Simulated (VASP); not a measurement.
# Gallium with PBEsol: from relaxation to properties, part 4 of 5

What structure does Gallium take at this level, and what are its properties? The start is a cell from a database of measured crystal structures.

VASP 6.6.1; PBEsol; plane waves and PAW (Ga_d).

Still holding for the runs below: The k-mesh is coarse for a metal.

So far. Step 5 (Band structure (PBEsol)): There is no gap at this level. Step 6 (Density of states (PBEsol)): The finer mesh and the other smearing move the Fermi level by -0.04 eV from the 5×5×5 run, a small shift, which tests the Fermi level alone. Of the states within 0.3 eV of the Fermi level, the largest shares in the PAW spheres are Ga p 45 %, Ga s 8 % and Ga d 5 %. The rest lies in smaller channels or between the spheres. The relaxed cell has a, b, c = 4.497, 7.512, 4.479 Å (conventional setting).

### 7. Electric field gradients (PBEsol)

Field gradients probe how far the charge around each nucleus departs from cubic symmetry; LASPH keeps the non-spherical terms inside the spheres.

The input, INCAR:

```
SYSTEM = Ga
PREC = Accurate
ENCUT = 400
EDIFF = 1E-07
NELM = 100
ISMEAR = 1
SIGMA = 0.2
LREAL = .FALSE.
ALGO = Normal
GGA = PS
NBANDS = 32
LORBIT = 11
LWAVE = .FALSE.
LCHARG = .FALSE.
KPAR = 4
LEFG = .TRUE.
LASPH = .TRUE.
```

The input, POSCAR:

```
Ga
1.0
    2.2483898121     -3.7560758114      0.0000000000
    2.2483898121      3.7560758114      0.0000000000
    0.0000000000      0.0000000000      4.4791184990
Ga
4
Direct
    0.8435631203      0.1564368797      0.0867302800
    0.6564368797      0.3435631203      0.5867302800
    0.1564368797      0.8435631203      0.9132697200
    0.3435631203      0.6564368797      0.4132697200
```

The input, KPOINTS:

```
Automatic mesh
0
Gamma
5 5 5
0 0 0
```

Potentials, in the order of the species: Ga_d (PBE family, release 64).

The run is started by

```
> mpirun -np 4 vasp_std
```

The log of the run:

```text
[... set-up lines as in an earlier step ...]
 entering main loop
       N       E                     dE             d eps       ncg     rms          rms(c)
[... 1 cycle as in an earlier step ...]
DAV:   2     0.234043774194E+02   -0.30381E+03   -0.29771E+03  1808   0.503E+02
DAV:   3    -0.126375799437E+02   -0.36042E+02   -0.35844E+02  1880   0.140E+02
DAV:   4    -0.136253136172E+02   -0.98773E+00   -0.98298E+00  2040   0.277E+01
DAV:   5    -0.136457576527E+02   -0.20444E-01   -0.20442E-01  2016   0.400E+00    0.278E+00
DAV:   6    -0.134774293148E+02    0.16833E+00   -0.35932E-01  2136   0.856E+00    0.143E+00
DAV:   7    -0.134420425719E+02    0.35387E-01   -0.80004E-02  2416   0.312E+00    0.369E-01
DAV:   8    -0.134384798561E+02    0.35627E-02   -0.16584E-02  2016   0.145E+00    0.455E-02
DAV:   9    -0.134385701360E+02   -0.90280E-04   -0.10575E-03  2040   0.365E-01    0.251E-02
DAV:  10    -0.134385714495E+02   -0.13135E-05   -0.22898E-04  2104   0.182E-01    0.516E-03
DAV:  11    -0.134385713976E+02    0.51929E-07   -0.39327E-05  1992   0.798E-02    0.493E-03
DAV:  12    -0.134385708531E+02    0.54455E-06   -0.80201E-06  2184   0.335E-02    0.539E-04
DAV:  13    -0.134385709846E+02   -0.13155E-06   -0.94267E-07  2272   0.708E-03    0.309E-04
DAV:  14    -0.134385709572E+02    0.27387E-07   -0.31730E-08  1304   0.147E-03
ion   1
     0.0000000    -0.0000000     0.0947497     0.0033267    -0.0000000    -0.1125639
     0.0000481    -0.0000000     0.0947497     0.0033267    -0.0000000    -0.1125639
     0.0000628    -0.0000000     0.0947497     0.0033267    -0.0000000    -0.1125639
     0.0000820    -0.0000000     0.0947497     0.0033267    -0.0000000    -0.1125639
     0.0001070    -0.0000000     0.0947497     0.0033267    -0.0000000    -0.1125640

     0.0000000    -0.0000000    23.2025942     0.4480042    -0.0000000   -25.7334861
     0.0000481    -0.0000000    23.2017776     0.4479882    -0.0000000   -25.7325916
     0.0000628    -0.0000000    23.2013919     0.4479807    -0.0000000   -25.7321684
     0.0000820    -0.0000000    23.2008087     0.4479696    -0.0000000   -25.7315284
     0.0001070    -0.0000000    23.1999320     0.4479529    -0.0000000   -25.7305659

ion   2
     0.0000000    -0.0000000    -0.0947497     0.0033267     0.0000000    -0.1125639
     0.0000481    -0.0000000    -0.0947497     0.0033267     0.0000000    -0.1125639
     0.0000628    -0.0000000    -0.0947497     0.0033267     0.0000000    -0.1125639
     0.0000820    -0.0000000    -0.0947497     0.0033267     0.0000000    -0.1125639
     0.0001070    -0.0000000    -0.0947497     0.0033267     0.0000000    -0.1125640

     0.0000000    -0.0000000   -23.2025942     0.4480042     0.0000000   -25.7334861
     0.0000481    -0.0000000   -23.2017776     0.4479882     0.0000000   -25.7325916
     0.0000628    -0.0000000   -23.2013919     0.4479807     0.0000000   -25.7321684
     0.0000820    -0.0000000   -23.2008087     0.4479696     0.0000000   -25.7315284
     0.0001070    -0.0000000   -23.1999320     0.4479529     0.0000000   -25.7305659

ion   3
     0.0000000    -0.0000000     0.0947497     0.0033267    -0.0000000    -0.1125639
     0.0000481    -0.0000000     0.0947497     0.0033267    -0.0000000    -0.1125639
     0.0000628    -0.0000000     0.0947497     0.0033267    -0.0000000    -0.1125639
     0.0000820    -0.0000000     0.0947497     0.0033267    -0.0000000    -0.1125639
     0.0001070    -0.0000000     0.0947497     0.0033267    -0.0000000    -0.1125640

     0.0000000    -0.0000000    23.2025942     0.4480042    -0.0000000   -25.7334861
     0.0000481    -0.0000000    23.2017776     0.4479882    -0.0000000   -25.7325916
     0.0000628    -0.0000000    23.2013919     0.4479807    -0.0000000   -25.7321684
     0.0000820    -0.0000000    23.2008087     0.4479696    -0.0000000   -25.7315284
     0.0001070    -0.0000000    23.1999320     0.4479529    -0.0000000   -25.7305659

ion   4
     0.0000000    -0.0000000    -0.0947497     0.0033267     0.0000000    -0.1125639
     0.0000481    -0.0000000    -0.0947497     0.0033267     0.0000000    -0.1125639
     0.0000628    -0.0000000    -0.0947497     0.0033267     0.0000000    -0.1125639
     0.0000820    -0.0000000    -0.0947497     0.0033267     0.0000000    -0.1125639
     0.0001070    -0.0000000    -0.0947497     0.0033267     0.0000000    -0.1125640

     0.0000000    -0.0000000   -23.2025942     0.4480042     0.0000000   -25.7334861
     0.0000481    -0.0000000   -23.2017776     0.4479882     0.0000000   -25.7325916
     0.0000628    -0.0000000   -23.2013919     0.4479807     0.0000000   -25.7321684
     0.0000820    -0.0000000   -23.2008087     0.4479696     0.0000000   -25.7315284
     0.0001070    -0.0000000   -23.1999320     0.4479529     0.0000000   -25.7305659

   1 F= -.13438571E+02 E0= -.13437131E+02  d E =-.432050E-02
```

It took 7.4 s on 4 MPI ranks of Intel Xeon 6975P-C (Granite Rapids), shared host; peak memory 0.68 GiB; 27 s of CPU time.

Parts of OUTCAR (step 7):

```text
   NELECT =      52.0000    total number of electrons

 E-fermi :   5.1432

 k-point     1 :       0.0000    0.0000    0.0000
  band No.  band energies     occupation
    ...
     22       0.9375      2.00000
     23       1.3685      2.00000
     24       3.3331      2.00000
     25       3.4045      2.00000
     26       4.5461      2.00020
     27       6.0156     -0.00000
     28       6.1980     -0.00000
     29       6.3566     -0.00000
     30      10.3769      0.00000
     31      10.6967      0.00000
    ...

  Total       -0.0207035     -0.0033957     -0.0430815      0.0000000     -0.0000000      0.0000000
  in kB       -0.4384565     -0.0719146     -0.9123742      0.0000000     -0.0000000      0.0000000
  external PRESSURE =      -0.4742484 kB  Pullay stress =       0.0000000 kB

 POSITION                                       TOTAL-FORCE (eV/Angst)
 -----------------------------------------------------------------------------------
      2.24839     -2.58090      0.38848         0.000000      0.007044     -0.004382
      2.24839     -1.17518      2.62803         0.000000     -0.007044     -0.004382
      2.24839      2.58090      4.09064         0.000000     -0.007044      0.004382
      2.24839      1.17518      1.85108         0.000000      0.007044      0.004382
 -----------------------------------------------------------------------------------
    total drift:                               -0.000000      0.000000     -0.000000

  FREE ENERGIE OF THE ION-ELECTRON SYSTEM (eV)
  ---------------------------------------------------
  free  energy   TOTEN  =       -13.4385709572 eV

  energy  without entropy=      -13.4342504556  energy(sigma->0) =      -13.43713079

 Electric field gradients after diagonalization (V/A^2)
 (convention: |V_zz| > |V_xx| > |V_yy|)
----------------------------------------------------------------------
 ion       V_xx      V_yy      V_zz     asymmetry (V_yy - V_xx)/ V_zz
----------------------------------------------------------------------
   1      28.074    14.352   -42.425       0.323
   2      28.074    14.352   -42.425       0.323
   3      28.074    14.352   -42.425       0.323
   4      28.074    14.352   -42.425       0.323
----------------------------------------------------------------------

[... 10 parts as in an earlier step ...]

[... 7 further parts left out ...]
```

This step gave:

```
SCF cycles           : 14
bands                : 32
irreducible k-points : 27
free energy (TOTEN)  : -13.44 eV
Fermi energy         : 5.143 eV
pressure             : -0.04742 GPa
```

Electric field gradients, by row:

```tsv
atom	Vxx (V/Å²)	Vyy (V/Å²)	Vzz (V/Å²)	asymmetry
Ga1	28.07	14.35	-42.42	0.323
Ga2	28.07	14.35	-42.42	0.323
Ga3	28.07	14.35	-42.42	0.323
Ga4	28.07	14.35	-42.42	0.323
```

The largest gradient, -42.42 V/Å², sits on Ga1 and like sites; times the quadrupole moment of a nucleus that has one, it gives the coupling that NMR and NQR see.

(Continued in part 5 of 5.)

[Lines on the potential files, build, host, timing and source positions are cut from VASP's logs without a mark.]

[Logs are printed without paths, hosts, clocks, repeated set-up lines and the standing remarks that a program may print on its own settings, such as how far it seeks lower states.]

[Hosts, paths, dates, database ids (printed as entryN), source tags and the programs' standing remarks are cut or masked in the printed files.]

[A measured line is paired with the nearest computed mode of its activity, which favours agreement.]

[In band tables of VASP the shares of atoms and orbitals are scaled to a sum of 1 inside the atoms' spheres.]
